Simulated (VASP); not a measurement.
# BW (Cmcm) in VASP: notebook

The runs below take BW through single point, with PBEsol.

Program: VASP 6.6.1. These are calculated values, not measurements. Logs are shortened: lines on timing, memory, paths and dates and some standing lists are left out, and cuts for length are marked.

### Step 1. The cell of the first run

Symmetry: Cmcm, No. 63, orthorhombic system. Conventional cell: a = 3.203 Å, b = 8.594 Å, c = 3.136 Å, α = 90.00°, β = 90.00°, γ = 90.00°. B (site symmetry m2m) has 2 B at 1.89 Å and 6 W at 2.35 to 2.39 Å within 2.5 Å. Within 3.1 Å of W (site symmetry m2m) lie 7 B at 2.35 to 2.53 Å and 6 W at 2.88 to 2.94 Å.

### Step 2. Single point, PBEsol

INCAR reads:

```
  PREC = Accurate
  ENCUT = 520
  EDIFF = 1E-6
  ISMEAR = -1
  SIGMA = 0.1
  LREAL = False
  LASPH = True
  NELM = 80
  ALGO = Normal
  ISIF = 2
  LWAVE = False
  LCHARG = False
  GGA = PS
  NBANDS = 25
```

KPOINTS reads:

```
regular mesh
0
Gamma
  8 8 8
```

POSCAR reads:

```
BW
1.0
    1.6017097805     -4.2969265581      0.0000000000
    1.6017097805      4.2969265581      0.0000000000
    0.0000000000      0.0000000000      3.1358570261
B W
2 2
Direct
    0.5610220000      0.4389780000      0.2500000000
    0.4389780000      0.5610220000      0.7500000000
    0.8553850000      0.1446150000      0.2500000000
    0.1446150000      0.8553850000      0.7500000000
```

Potentials or basis: VASP PAW PBE potentials, release 64 (B, W_sv).

On the command line:

```
$ cat potpaw_PBE.64/B/POTCAR potpaw_PBE.64/W_sv/POTCAR > POTCAR
$ mpirun -np 1 vasp_std > vasp.out
```

OUTCAR:

```text
PREC = Accurate
   ENCUT = 520
   EDIFF = 1E-6
   ISMEAR = -1
   LREAL = False
   LASPH = True
   NELM = 80
   ISIF = 2
   GGA = PS

 ion  position               nearest neighbor table
   1  0.561  0.439  0.250-   2 1.89   2 1.89   4 2.35   4 2.35   4 2.35   4 2.35   3 2.39   3 2.39
                             3 2.53
   2  0.439  0.561  0.750-   1 1.89   1 1.89   3 2.35   3 2.35   3 2.35   3 2.35   4 2.39   4 2.39
                             4 2.53
   3  0.855  0.145  0.250-   2 2.35   2 2.35   2 2.35   2 2.35   1 2.39   1 2.39   1 2.53   4 2.88
                             4 2.88   4 2.88   4 2.88   4 2.94   4 2.94
   4  0.145  0.855  0.750-   1 2.35   1 2.35   1 2.35   1 2.35   2 2.39   2 2.39   2 2.53   3 2.88
                             3 2.88   3 2.88   3 2.88   3 2.94   3 2.94

  LATTYP: Found a base centered orthorhombic cell.
 ALAT       =     3.2034195610
 B/A-ratio  =     2.6827123181
 C/A-ratio  =     0.9789092457

  Lattice vectors:

 A1 = (   1.6017097805,  -4.2969265581,   0.0000000000)
 A2 = (   1.6017097805,   4.2969265581,   0.0000000000)
 A3 = (   0.0000000000,   0.0000000000,   3.1358570261)

Analysis of symmetry for initial positions (statically):
=====================================================================
 Subroutine PRICEL returns:
 Original cell was already a primitive cell.

 Routine SETGRP: Setting up the symmetry group for a
 base centered orthorhombic supercell.

 Subroutine GETGRP returns: Found  8 space group operations
 (whereof  4 operations were pure point group operations)
 out of a pool of  8 trial point group operations.

The static configuration has the point symmetry C_2h.
 The point group associated with its full space group is D_2h.

Analysis of symmetry for dynamics (positions and initial velocities):
=====================================================================
 Subroutine PRICEL returns:
 Original cell was already a primitive cell.

 Routine SETGRP: Setting up the symmetry group for a
 base centered orthorhombic supercell.

 Subroutine GETGRP returns: Found  8 space group operations
 (whereof  4 operations were pure point group operations)
 out of a pool of  8 trial point group operations.

The dynamic configuration has the point symmetry C_2h.
 The point group associated with its full space group is D_2h.

 Subroutine INISYM returns: Found  8 space group operations
 (whereof  4 operations are pure point group operations),
 and found     1 'primitive' translations

----------------------------------------------------------------------------------------

                                     Primitive cell

  volume of cell :      43.1646

  direct lattice vectors                    reciprocal lattice vectors
     1.601709781 -4.296926558  0.000000000     0.312166415 -0.116362240  0.000000000
     1.601709781  4.296926558  0.000000000     0.312166415  0.116362240  0.000000000
     0.000000000  0.000000000  3.135857026     0.000000000  0.000000000  0.318892090

  length of vectors
     4.585744440  4.585744440  3.135857026     0.333148678  0.333148678  0.318892090

  position of ions in fractional coordinates (direct lattice)
     0.561022000  0.438978000  0.250000000
     0.438978000  0.561022000  0.750000000
     0.855385000  0.144615000  0.250000000
     0.144615000  0.855385000  0.750000000

  ion indices of the primitive-cell ions
   primitive index   ion index
                 1           1
                 2           2
                 3           3
                 4           4

----------------------------------------------------------------------------------------

 KPOINTS: regular mesh

Automatic generation of k-mesh.
 Grid dimensions read from file:
 generate k-points for:    8    8    8

 Generating k-lattice:

  Cartesian coordinates                     Fractional coordinates (reciprocal lattice)
     0.039020802 -0.014545280  0.000000000     0.125000000  0.000000000  0.000000000
     0.039020802  0.014545280  0.000000000     0.000000000  0.125000000  0.000000000
     0.000000000  0.000000000  0.039861511     0.000000000  0.000000000  0.125000000

  Length of vectors
     0.041643585  0.041643585  0.039861511

  Shift w.r.t. Gamma in fractional coordinates (k-lattice)
     0.000000000  0.000000000  0.000000000

 Subroutine IBZKPT returns following result:
 ===========================================

 Found    105 irreducible k-points:

 Following reciprocal coordinates:
            Coordinates               Weight
  0.000000  0.000000  0.000000      1.000000
  0.125000 -0.000000  0.000000      4.000000
  0.250000 -0.000000  0.000000      4.000000
  0.375000  0.000000  0.000000      4.000000
  0.500000 -0.000000  0.000000      2.000000
  0.125000  0.125000  0.000000      2.000000
[... 16 lines left out ...]
  0.125000 -0.000000  0.125000      8.000000
  0.250000 -0.000000  0.125000      8.000000
 [... further k-points ...]
   k-points           NKPTS =    105   k-points in BZ     NKDIM =    105   number of bands    NBANDS=     25
   number of dos      NEDOS =    301   number of ions     NIONS =      4
   total plane-waves  NPLWV =  31104
   dimension x,y,z NGX =    36 NGY =   36 NGZ =   24
   dimension x,y,z NGXF=    72 NGYF=   72 NGZF=   48
   ions per type =               2   2
   NGX,Y,Z   is equivalent  to a cutoff of  13.05, 13.05, 12.72 a.u.
   NGXF,Y,Z  is equivalent  to a cutoff of  26.10, 26.10, 25.45 a.u.
 SYSTEM =  unknown system
   PREC   = accura    normal or accurate (medium, high low for compatibility)
   ISTART =      0    job   : 0-new  1-cont  2-samecut
   ICHARG =      2    charge: 1-file 2-atom 10-const
   ISPIN  =      1    spin polarized calculation?
   LNONCOLLINEAR =      F non collinear calculations
   LSORBIT =      F    spin-orbit coupling
   LASPH  =      T    aspherical Exc in radial PAW
   ENCUT  =  520.0 eV  38.22 Ry    6.18 a.u.   8.53  8.53  5.83*2*pi/ulx,y,z
   NELM   =     80;   NELMIN=  2; NELMDL= -5     # of ELM steps
   EDIFF  = 0.1E-05   stopping-criterion for ELM
   LREAL  =      F    real-space projection
   EDIFFG = 0.1E-04   stopping-criterion for IOM
   NSW    =      0    number of steps for IOM
   IBRION =     -1    ionic relax: 0-MD 1-quasi-New 2-CG
   NFREE  =      0    steps in history (QN), initial steepest desc. (CG)
   ISIF   =      2    stress and relaxation
   ISYM   =      2    0-nonsym 1-usesym 2-fastsym
   POTIM  = 0.5000    time-step for ionic-motion
   TEBEG  =    0.0;   TEEND  =   0.0 temperature during run
   PSTRESS=    0.0 pullay stress
   NELECT =      34.0000    total number of electrons
   NUPDOWN=      -1.0000    fix difference up-down
   EMIN   =  10.00;   EMAX   =-10.00  energy-range for DOS
   EFERMI =   0.00;   METHOD = LEGACY
   ISMEAR =    -1;   SIGMA  =   0.10  broadening in eV -4-tet -1-fermi 0-gaus
   EFERMI_NEDOS =   21; number of points for ismear=-14 and -15
   IALGO  =     38    algorithm
   IMIX   =      4    mixing-type and parameters
     AMIX     =   0.40;   BMIX     =  1.00
     AMIX_MAG =   1.60;   BMIX_MAG =  1.00
  volume/ion in A,a.u.               =      10.79        72.82
  Fermi-wavevector in a.u.,A,eV,Ry     =   1.511907  2.857090 31.101059  2.285863
  Thomas-Fermi vector in A             =   2.621902
   LORBIT       =      0    0 simple, 1 ext, 2 COOP (PROOUT), +10 PAW based schemes
   GGA     = PS    functional components
   LHFCALC =     F    Hartree Fock is set to
   AEXX    =    0.0000 exact exchange contribution
   IVDW    =     0    specifies the selected vdW correction
   LEPSILON=     F    determine dielectric tensor
   LRPA    =     F    only Hartree local field effects (RPA)
 non-spin polarized calculation
  energy-cutoff  :      520.00
  volume of cell :       43.16
 maximum number of plane-waves:      1178
 NGX is ok and might be reduce to    36
   NGX = 17   NGY = 17   NGZ = 11

 number of electron      34.0000001 magnetization

 Free energy of the ion-electron system (eV)
  ---------------------------------------------------
  ext. energy  EPLUGINS =         0.00000000
  ---------------------------------------------------
  free energy    TOTEN  =       -43.25331089 eV

  energy without entropy =      -43.20034757  energy(sigma->0) =      -43.22682923

 E-fermi :  11.4046     XC(G=0): -13.5916

 val. band max:       11.4035706067   @ k =   0.5000   0.3750   0.1250
 cond. band min:      11.4046216938   @ k =   0.2500   0.2500   0.1250
 fundamental gap:      0.0010510871
 Fermi energy:        11.4046014809

 k-point     1 :       0.0000    0.0000    0.0000
  band No.  band energies     occupation
      1     -63.2179      2.00000
      2     -63.1300      2.00000
      3     -27.8013      2.00000
      4     -27.4740      2.00000
      5     -27.4656      2.00000
      6     -27.2729      2.00000
[... 17 lines left out ...]
     24      18.3642      0.00000
     25      18.6269      0.00000

 k-point     2 :       0.1250   -0.0000    0.0000
  band No.  band energies     occupation
      1     -63.2137      2.00000
      2     -63.1320      2.00000
      3     -27.7904      2.00000
      4     -27.5171      2.00000
      5     -27.4502      2.00000
      6     -27.3022      2.00000
[... 17 lines left out ...]
     24      17.7107      0.00000
     25      18.1078      0.00000

 k-point     3 :       0.2500   -0.0000    0.0000
  band No.  band energies     occupation
      1     -63.2024      2.00000
      2     -63.1377      2.00000
      3     -27.7747      2.00000
      4     -27.6121      2.00000
      5     -27.4085      2.00000
      6     -27.3565      2.00000
[... 17 lines left out ...]
     24      17.0270      0.00000
     25      18.2203      0.00000

 k-point     4 :       0.3750    0.0000    0.0000
  band No.  band energies     occupation
      1     -63.1878      2.00000
      2     -63.1468      2.00000
      3     -27.7826      2.00000
      4     -27.6995      2.00000
      5     -27.3730      2.00000
      6     -27.3538      2.00000
[... 17 lines left out ...]
     24      16.7289      0.00000
     25      18.7852      0.00000

 k-point     5 :       0.5000   -0.0000    0.0000
  band No.  band energies     occupation
      1     -63.1788      2.00000
      2     -63.1535      2.00000
      3     -27.7944      2.00000
      4     -27.7343      2.00000
      5     -27.3638      2.00000
      6     -27.3198      2.00000
[... 17 lines left out ...]
     24      16.6319      0.00000
     25      18.7540      0.00000

 k-point     6 :       0.1250    0.1250    0.0000
  band No.  band energies     occupation
      1     -63.2048      2.00000
      2     -63.1353      2.00000
      3     -27.7932      2.00000
      4     -27.5977      2.00000
      5     -27.4182      2.00000
      6     -27.3722      2.00000
[... 17 lines left out ...]
     24      17.3058      0.00000
     25      18.5808      0.00000
[... 393 lines left out ...]
 k-point    21 :       0.5000    0.5000    0.0000
  band No.  band energies     occupation
      1     -63.1925      2.00000
      2     -63.1556      2.00000
      3     -27.5323      2.00000
      4     -27.4641      2.00000
      5     -27.4575      2.00000
      6     -27.3614      2.00000
[... 17 lines left out ...]
     24      16.0466      0.00000
     25      16.7468      0.00000

 k-point    22 :       0.0000    0.0000    0.1250
  band No.  band energies     occupation
      1     -63.2130      2.00000
      2     -63.1319      2.00000
      3     -27.7734      2.00000
      4     -27.4945      2.00000
      5     -27.4624      2.00000
      6     -27.2764      2.00000
[... 17 lines left out ...]
     24      17.8472      0.00000
     25      18.2066      0.00000

 k-point    23 :       0.1250   -0.0000    0.1250
  band No.  band energies     occupation
      1     -63.2091      2.00000
      2     -63.1336      2.00000
      3     -27.7645      2.00000
      4     -27.5158      2.00000
      5     -27.4675      2.00000
      6     -27.3107      2.00000
[... 17 lines left out ...]
     24      17.3596      0.00000
     25      18.2562      0.00000

 k-point    24 :       0.2500   -0.0000    0.1250
  band No.  band energies     occupation
      1     -63.1985      2.00000
      2     -63.1387      2.00000
      3     -27.7514      2.00000
      4     -27.6097      2.00000
      5     -27.4321      2.00000
      6     -27.3672      2.00000
[... 17 lines left out ...]
     24      17.4940      0.00000
     25      18.1365      0.00000

 [... further k-points ...]
[... 5 lines left out ...]
  --------------------------------------------------------------------------------------
  -------------------------------------------------------------------------------------
  Total       -4.1038712     -4.3597112     -4.2292711      0.0000000     -0.0000000      0.0000000
  in kB     -152.3267941   -161.8230192   -156.9813637      0.0000000     -0.0000000      0.0000000
  external PRESSURE =    -157.0437257 kB  Pullay stress =       0.0000000 kB

 VOLUME and BASIS-vectors are now :
 -----------------------------------------------------------------------------
  energy-cutoff  :      520.00
  volume of cell :       43.16
      direct lattice vectors                 reciprocal lattice vectors
     1.601709781 -4.296926558  0.000000000     0.312166415 -0.116362240  0.000000000
     1.601709781  4.296926558  0.000000000     0.312166415  0.116362240  0.000000000
     0.000000000  0.000000000  3.135857026     0.000000000  0.000000000  0.318892090

 POSITION                                       TOTAL-FORCE (eV/Angst)
 -----------------------------------------------------------------------------------
      1.60171     -0.52441      0.78396         0.000000     -0.003755     -0.000000
      1.60171      0.52441      2.35189         0.000000      0.003755     -0.000000
      1.60171     -3.05413      0.78396         0.000000     -0.104034     -0.000000
      1.60171      3.05413      2.35189         0.000000      0.104034      0.000000
 -----------------------------------------------------------------------------------
    total drift:                               -0.000000     -0.000000     -0.000000

  FREE ENERGIE OF THE ION-ELECTRON SYSTEM (eV)
  ---------------------------------------------------
  free  energy   TOTEN  =       -43.2533108935 eV

  energy  without entropy=      -43.2003475750  energy(sigma->0) =      -43.22682923
```

Run time: 2 min. Hardware: 1 thread of Intel Xeon Platinum 8488C (Sapphire Rapids), shared host; peak memory 0.24 GiB.

Results:

```yaml
Free_energy: -43.2533 eV
Pressure: -15.7 GPa
Largest_force: 0.104 eV/Å
Band_gap_on_the_k_mesh: zero (band 17 reaches 13.69 eV, above the bottom of band 18 at 9.86 eV)
```

Forces in eV/Å, atoms in the order of the input:
```
B    0.000 -0.004  0.000
B    0.000  0.004  0.000
W    0.000 -0.104  0.000
W    0.000  0.104  0.000
```

Stress tensor (GPa, compression positive):
```
-15.23   0.00   0.00
  0.00 -16.18   0.00
  0.00   0.00 -15.70
```

Caveat: the PAW data sets were made with another functional, which shifts forces and pressure a little; spin-orbit coupling is left out, which moves the levels of the heavy elements.

### Step 3. Single point, PBEsol

This run uses another cell than the first one, of 11.00 Å³/atom, 1.019 times its volume.

INCAR reads:

```
SYSTEM = BW
ALGO = Normal
EDIFF = 1E-6
ENCUT = 520
GGA = PS
ISIF = 2
ISMEAR = -1
LASPH = .TRUE.
LCHARG = .TRUE.
LELF = .TRUE.
LREAL = .FALSE.
LVHAR = .TRUE.
LWAVE = .FALSE.
NBANDS = 25
NELM = 60
PREC = Accurate
SIGMA = 0.1
```

KPOINTS reads:

```
k-points
0
G
  8 8 8
  0 0 0
```

POSCAR reads:

```
BW
1.0
    1.6119120286     -4.3242962550      0.0000000000
    1.6119120286      4.3242962550      0.0000000000
    0.0000000000      0.0000000000      3.1558311762
B W
2 2
Direct
    0.5610220000      0.4389780000      0.2500000000
    0.4389780000      0.5610220000      0.7500000000
    0.8553850000      0.1446150000      0.2500000000
    0.1446150000      0.8553850000      0.7500000000
```

Potentials or basis: VASP PAW PBE potentials, release 64 (B, W_sv).

On the command line:

```
$ cat potpaw_PBE.64/B/POTCAR potpaw_PBE.64/W_sv/POTCAR > POTCAR
$ mpirun -np 1 vasp_std > vasp.out
```

Run time: 1.9 min. Hardware: 1 thread of Intel Xeon Platinum 8488C (Sapphire Rapids), shared host; peak memory 0.24 GiB.

The run converged. Its results:

| Property | Result |
| --- | --- |
| Free energy | -43.1585 eV |
| Pressure | -21.1 GPa |
| Largest force | 0.157 eV/Å |
| Band gap on the k mesh | zero (band 17 reaches 13.37 eV, above the bottom of band 18 at 9.64 eV) |

Forces on the atoms (eV/Å):
```
B    0.000  0.013  0.000
B    0.000 -0.013  0.000
W    0.000 -0.157  0.000
W    0.000  0.157  0.000
```

Stress tensor (GPa, compression positive):
```
-20.58   0.00   0.00
  0.00 -21.61   0.00
  0.00   0.00 -21.06
```

Levels at points of the mesh, in eV from the Fermi level:
```
           k point  band 13  band 14  band 15  band 16  band 17  band 18  band 19  band 20  band 21  band 22
(0.00, 0.00, 0.00)    -4.43    -4.26    -2.65    -1.21    -0.66    -0.01     1.07     1.08     2.11     3.87
(0.50, 0.00, 0.00)    -5.15    -4.12    -2.88    -2.32    -0.60    -0.05     1.31     1.35     2.19     3.52
(0.50, 0.50, 0.00)    -4.45    -4.44    -3.37    -0.61    -0.20     0.75     0.84     1.92     1.94     3.25
(0.00, 0.00, 0.50)    -4.82    -4.82    -3.62    -3.62     1.99     1.99     2.24     2.24     3.09     3.09
(0.50, 0.00, 0.50)    -4.95    -4.95    -3.05    -3.05     2.05     2.05     2.55     2.55     5.24     5.24
(0.50, 0.50, 0.50)    -3.69    -3.69    -3.06    -3.06    -1.05    -1.05     0.08     0.08     2.33     2.33
```

Caveat: the PAW data sets were made with another functional, which shifts forces and pressure a little; spin-orbit coupling is left out, which moves the levels of the heavy elements.
